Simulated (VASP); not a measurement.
# KMgF3: a set of VASP runs

How do the results for KMgF3 move with the method? The steps: reference run, single point with fields (LDA), changed input, full relaxation (PBE + D3, through ASE), density of states (LDA) and relaxing cell and atoms (PW91, through ASE), changed input. Left out of this account: 1 further run (self-consistent run: it ended without a result to show). The start is a cell from a database of measured crystal structures.

Calculated with VASP 6.6.1; PBE; plane waves and PAW (K_sv, Mg, F), in the first sound run; inputs show where later runs differ.

### 1. The structure

The structure is cubic, space group Pm-3m (No. 221). Conventional cell: a = 3.986 Å, b = 3.986 Å, c = 3.986 Å, α = 90.00°, β = 90.00°, γ = 90.00°. K has 12 F at 2.82 Å nearest. Nearest to Mg lie 6 F at 1.99 Å. Nearest to F lie 2 Mg at 1.99 Å and 4 K at 2.82 Å. Farther neighbours and most contacts between anions are not listed.

### 2. Reference run

A single point writes out density, ELF and potential. PBE, the usual starting point, adds the gradient of the density.

Contents of INCAR:

```
SYSTEM = KMgF3
PREC = Accurate
ENCUT = 520
EDIFF = 1E-06
NELM = 100
ISMEAR = -1
SIGMA = 0.05
LREAL = .FALSE.
ALGO = Normal
GGA = PE
LORBIT = 11
LWAVE = .FALSE.
LCHARG = .TRUE.
ISIF = 2
LELF = .TRUE.
LVHAR = .TRUE.
```

Contents of POSCAR:

```
KMgF3
1.0
    3.9859000000      0.0000000000      0.0000000000
    0.0000000000      3.9859000000      0.0000000000
    0.0000000000      0.0000000000      3.9859000000
K Mg F
1 1 3
Direct
    0.5000000000      0.5000000000      0.5000000000
    0.0000000000      0.0000000000      0.0000000000
    0.0000000000      0.0000000000      0.5000000000
    0.0000000000      0.5000000000      0.0000000000
    0.5000000000      0.0000000000      0.0000000000
```

Contents of KPOINTS:

```
Automatic mesh
0
Gamma
7 7 7
0 0 0
```

The projector-augmented-wave data sets are K_sv, Mg and F (PBE family, release 64).

Command:

```
mpirun -np 2 vasp_std
```

Output:

```text
[banner, memory and clock lines left out]
running    2 mpi-ranks, on    1 nodes
 distrk:  each k-point on    2 cores,    1 groups
 distr:  one band on    1 cores,    2 groups

 POSCAR found type information on POSCAR K MgF
 POSCAR found :  3 types and       5 ions
 LDA part: xc-table for (Slater+PW92), standard interpolation
 POSCAR, INCAR and KPOINTS ok, starting setup
 FFT: planning ... GRIDC
 FFT: planning ... GRID_SOFT
 FFT: planning ... GRID
 WAVECAR not read
 entering main loop
       N       E                     dE             d eps       ncg     rms          rms(c)
DAV:   1     0.251546736942E+03    0.25155E+03   -0.17910E+04   816   0.154E+03
DAV:   2    -0.139192641716E+02   -0.26547E+03   -0.25659E+03  1088   0.393E+02
DAV:   3    -0.258999837082E+02   -0.11981E+02   -0.11953E+02  1004   0.832E+01
DAV:   4    -0.266218720353E+02   -0.72189E+00   -0.72072E+00  1380   0.117E+01
DAV:   5    -0.266238741803E+02   -0.20021E-02   -0.20021E-02   948   0.673E-01    0.901E+00
DAV:   6    -0.244202300761E+02    0.22036E+01   -0.94954E+00   884   0.229E+01    0.379E+00
DAV:   7    -0.244131657978E+02    0.70643E-02   -0.25324E-01  1068   0.342E+00    0.243E+00
DAV:   8    -0.244141580188E+02   -0.99222E-03   -0.71467E-02   928   0.291E+00    0.293E-01
DAV:   9    -0.244137933690E+02    0.36465E-03   -0.14007E-02   988   0.875E-01    0.119E-01
DAV:  10    -0.244141603218E+02   -0.36695E-03   -0.12293E-03  1072   0.286E-01    0.611E-02
DAV:  11    -0.244141926829E+02   -0.32361E-04   -0.16575E-04   956   0.102E-01    0.298E-02
DAV:  12    -0.244141698137E+02    0.22869E-04   -0.11198E-04   908   0.743E-02    0.183E-03
DAV:  13    -0.244141701981E+02   -0.38440E-06   -0.18535E-06   728   0.114E-02
   1 F= -.24414170E+02 E0= -.24414170E+02  d E =-.729415E-10
```

Run time: 23 s. Hardware: 2 MPI ranks of AMD EPYC 7R43, shared host; peak memory 0.22 GiB.

The logs omit lines about the potential files and the build; timing stands in the text.

OUTCAR, selected parts (step 2):

```text
ion  position               nearest neighbor table
   1  0.500  0.500  0.500-   3 2.82   4 2.82   5 2.82   4 2.82   5 2.82   3 2.82   5 2.82   5 2.82
                             3 2.82   4 2.82   4 2.82   3 2.82   2 3.45   2 3.45   2 3.45   2 3.45
   2  0.000  0.000  0.000-   3 1.99   4 1.99   5 1.99   3 1.99   4 1.99   5 1.99   1 3.45   1 3.45
                             1 3.45   1 3.45   1 3.45   1 3.45   1 3.45   1 3.45
   3  0.000  0.000  0.500-   2 1.99   2 1.99   1 2.82   1 2.82   1 2.82   1 2.82
   4  0.000  0.500  0.000-   2 1.99   2 1.99   1 2.82   1 2.82   1 2.82   1 2.82
   5  0.500  0.000  0.000-   2 1.99   2 1.99   1 2.82   1 2.82   1 2.82   1 2.82

  LATTYP: Found a simple cubic cell.
 ALAT       =     3.9859000000

 Subroutine GETGRP returns: Found 48 space group operations
 (whereof 48 operations were pure point group operations)

The static configuration has the point symmetry O_h .

 Found     20 irreducible k-points:

   k-points           NKPTS =     20   k-points in BZ     NKDIM =     20   number of bands    NBANDS=     20

   dimension x,y,z NGX =    30 NGY =   30 NGZ =   30
   dimension x,y,z NGXF=    60 NGYF=   60 NGZF=   60

   ENCUT  =  520.0 eV  38.22 Ry    6.18 a.u.   7.41  7.41  7.41*2*pi/ulx,y,z

   NELECT =      32.0000    total number of electrons

 k-points in reciprocal lattice and weights: Automatic mesh
   0.00000000  0.00000000  0.00000000       0.003
   0.14285714  0.00000000  0.00000000       0.017
   0.28571429  0.00000000  0.00000000       0.017
   0.42857143  0.00000000  0.00000000       0.017
   0.14285714  0.14285714  0.00000000       0.035
   0.28571429  0.14285714  0.00000000       0.070
   0.42857143  0.14285714  0.00000000       0.070
   0.28571429  0.28571429  0.00000000       0.035
   0.42857143  0.28571429  0.00000000       0.070
[...]
0.42857143  0.42857143  0.28571429       0.070
   0.42857143  0.42857143  0.42857143       0.023

 average (electrostatic) potential at core
       1 -34.4578       2 -38.3392       3 -77.5023       4 -77.5023       5 -77.5023

 E-fermi :  -0.5091

 k-point     1 :       0.0000    0.0000    0.0000
  band No.  band energies     occupation
    ...
     12      -2.2234      2.00000
     13      -2.2234      2.00000
     14      -1.9240      2.00000
     15      -1.9240      2.00000
     16      -1.9240      2.00000
     17       5.7035      0.00000
     18       8.4798      0.00000
     19       8.4798      0.00000
     20      10.6359      0.00000

 k-point     2 :       0.1429    0.0000    0.0000
  band No.  band energies     occupation
    ...
     12      -2.2655      2.00000
     13      -2.2655      2.00000
     14      -2.1180      2.00000
     15      -1.9641      2.00000
     16      -1.9641      2.00000
     17       6.0629      0.00000
     18       8.6632      0.00000
     19       8.6972      0.00000
     20      10.7428      0.00000

 k-point     3 :       0.2857    0.0000    0.0000
  band No.  band energies     occupation
    ...
     12      -2.3756      2.00000
     13      -2.3645      2.00000
     14      -2.3645      2.00000
     15      -2.0518      2.00000
     16      -2.0518      2.00000
     17       6.9871      0.00000
     18       9.0943      0.00000
     19       9.1459      0.00000
     20      10.9862      0.00000

  Total        1.3325101      1.3325101      1.3325101     -0.0000000     -0.0000000      0.0000000
  in kB       33.7133483     33.7133483     33.7133483     -0.0000000     -0.0000000      0.0000000
  external PRESSURE =      33.7133483 kB  Pullay stress =       0.0000000 kB

  energy-cutoff  :      520.00
  volume of cell :       63.33
      direct lattice vectors                 reciprocal lattice vectors
     3.985900000  0.000000000  0.000000000     0.250884367  0.000000000  0.000000000
     0.000000000  3.985900000  0.000000000     0.000000000  0.250884367  0.000000000
     0.000000000  0.000000000  3.985900000     0.000000000  0.000000000  0.250884367

 POSITION                                       TOTAL-FORCE (eV/Angst)
 -----------------------------------------------------------------------------------
      1.99295      1.99295      1.99295         0.000000      0.000000      0.000000
      0.00000      0.00000      0.00000         0.000000      0.000000      0.000000
      0.00000      0.00000      1.99295         0.000000      0.000000      0.000000
      0.00000      1.99295      0.00000         0.000000      0.000000      0.000000
      1.99295      0.00000      0.00000         0.000000      0.000000      0.000000
 -----------------------------------------------------------------------------------
    total drift:                                0.000000     -0.000000      0.000000

  FREE ENERGIE OF THE ION-ELECTRON SYSTEM (eV)
  ---------------------------------------------------
  free  energy   TOTEN  =       -24.4141701981 eV

  energy  without entropy=      -24.4141701981  energy(sigma->0) =      -24.41417020

 total charge
# of ion       s       p       d       tot
------------------------------------------
    1        1.956   5.595   0.028   7.580
    2        0.126   0.160   0.079   0.365
    3        1.731   4.411   0.000   6.141
    4        1.731   4.411   0.000   6.141
    5        1.731   4.411   0.000   6.141
--------------------------------------------------
tot          7.274  18.988   0.107  26.368

[... 3 further parts left out ...]
```

The gap is read on the k-mesh alone, so it is an upper bound where the band edges lie off the mesh. At this level the cell is under a pressure of 3.4 GPa, so at these settings it is away from equilibrium.

Numbers from this step:

* SCF cycles: 13
* electrons: 32
* bands: 20
* irreducible k-points: 20
* symmetry operations: 48
* free energy (TOTEN): -24.41 eV
* Fermi energy: -0.5091 eV
* pressure: 3.371 GPa
* metallic: no
* valence top at k: 0.4286, 0.4286, 0.4286
* conduction bottom at k: 0, 0, 0
* least direct gap at k: 0, 0, 0
* gap on the k-mesh: 7.336 eV
* least direct gap on the k-mesh: 7.627 eV

Valence density in the ac plane at fractional y = 0.000, with atoms of Mg and F within 0.2 Å of it. It is the smooth field of the valence electrons, not physical close to the nuclei.

Ten even steps from '_' (0 e/Å³) to '@' (13 e/Å³), each cell a mean:
```
__________::++##==..________
____________::::..__________
____________________________
____________________________
....______________________..
**--..__________________..==
@@**..__________________::##
##==..__________________::++
::..______________________::
____________________________
____________________________
____________......__________
__________..==**--..________
__________::##@@**..________
```
Columns run along a (4.0 Å), rows up along c (4.0 Å). Atoms in or near the plane, at fractional coordinates: Mg at (0.00, 0.00), F at (0.00, 0.50), F at (0.50, 0.00).

Electrostatic potential energy in the ac plane at fractional y = 0.000, with atoms of Mg and F within 0.2 Å of it. With pseudopotentials it is smooth inside the atoms' cores, unlike the true potential.

Ten even steps from '0' (-52 eV) to '9' (6 eV), each cell a mean:
```
55688610278765
56789864699866
77899999999987
88999999999998
68999999999997
03899999999962
00799999999940
02799999999961
46999999999986
89999999999998
78899999999988
66789977899876
55689620388765
45678400068755
```
Columns run along a (4.0 Å; values clipped at the 3rd and 97th percentile), rows up along c (4.0 Å). Atoms in or near the plane, at fractional coordinates: Mg at (0.00, 0.00), F at (0.00, 0.50), F at (0.50, 0.00).

ELF in the ac plane at fractional y = 0.000, with atoms of Mg and F within 0.2 Å of it. It is the smooth field of the valence electrons, not physical close to the nuclei.

Values, 14 rows by 14 columns, each cell a mean:
```
0.00 0.00 0.09 0.40 0.70 0.81 0.75 0.68 0.77 0.80 0.64 0.30 0.03 0.00
0.06 0.02 0.04 0.21 0.54 0.77 0.81 0.81 0.81 0.72 0.45 0.13 0.02 0.03
0.38 0.26 0.09 0.06 0.22 0.51 0.67 0.71 0.65 0.42 0.15 0.06 0.13 0.30
0.69 0.61 0.34 0.10 0.05 0.17 0.33 0.39 0.29 0.11 0.05 0.15 0.45 0.64
0.81 0.79 0.64 0.31 0.07 0.03 0.06 0.09 0.05 0.03 0.11 0.42 0.72 0.80
0.72 0.79 0.78 0.56 0.20 0.02 0.01 0.01 0.01 0.05 0.29 0.65 0.81 0.77
0.55 0.73 0.80 0.64 0.28 0.04 0.01 0.01 0.01 0.09 0.39 0.71 0.81 0.68
0.67 0.77 0.79 0.59 0.23 0.03 0.01 0.01 0.01 0.06 0.33 0.67 0.81 0.75
0.81 0.81 0.71 0.41 0.10 0.02 0.03 0.04 0.02 0.03 0.17 0.51 0.77 0.81
0.74 0.68 0.44 0.14 0.05 0.10 0.23 0.28 0.20 0.07 0.05 0.22 0.54 0.70
0.48 0.36 0.14 0.05 0.14 0.41 0.59 0.64 0.56 0.31 0.10 0.06 0.21 0.40
0.13 0.07 0.04 0.14 0.44 0.71 0.79 0.80 0.78 0.64 0.34 0.09 0.04 0.09
0.00 0.00 0.07 0.36 0.68 0.81 0.77 0.73 0.79 0.79 0.61 0.26 0.02 0.00
0.00 0.00 0.13 0.48 0.74 0.81 0.67 0.55 0.72 0.81 0.69 0.38 0.06 0.00
```
Columns run along a (4.0 Å), rows up along c (4.0 Å). Atoms in or near the plane, at fractional coordinates: Mg at (0.00, 0.00), F at (0.00, 0.50), F at (0.50, 0.00).

The pressure is 3.37 GPa and the largest force 0.000 eV/Å, so the cell is not at a minimum at these settings.

(Continued in part 2 of 4.)

[Lines on the potential files, build, host, timing and source positions are cut from VASP's logs without a mark.]

[Logs are printed without paths, hosts, clocks, repeated set-up lines and the standing remarks that a program may print on its own settings, such as how far it seeks lower states.]

[Hosts, paths, dates, database ids (printed as entryN), source tags and the programs' standing remarks are cut or masked in the printed files.]

[A measured line is paired with the nearest computed mode of its activity, which favours agreement.]

[In band tables of VASP the shares of atoms and orbitals are scaled to a sum of 1 inside the atoms' spheres.]
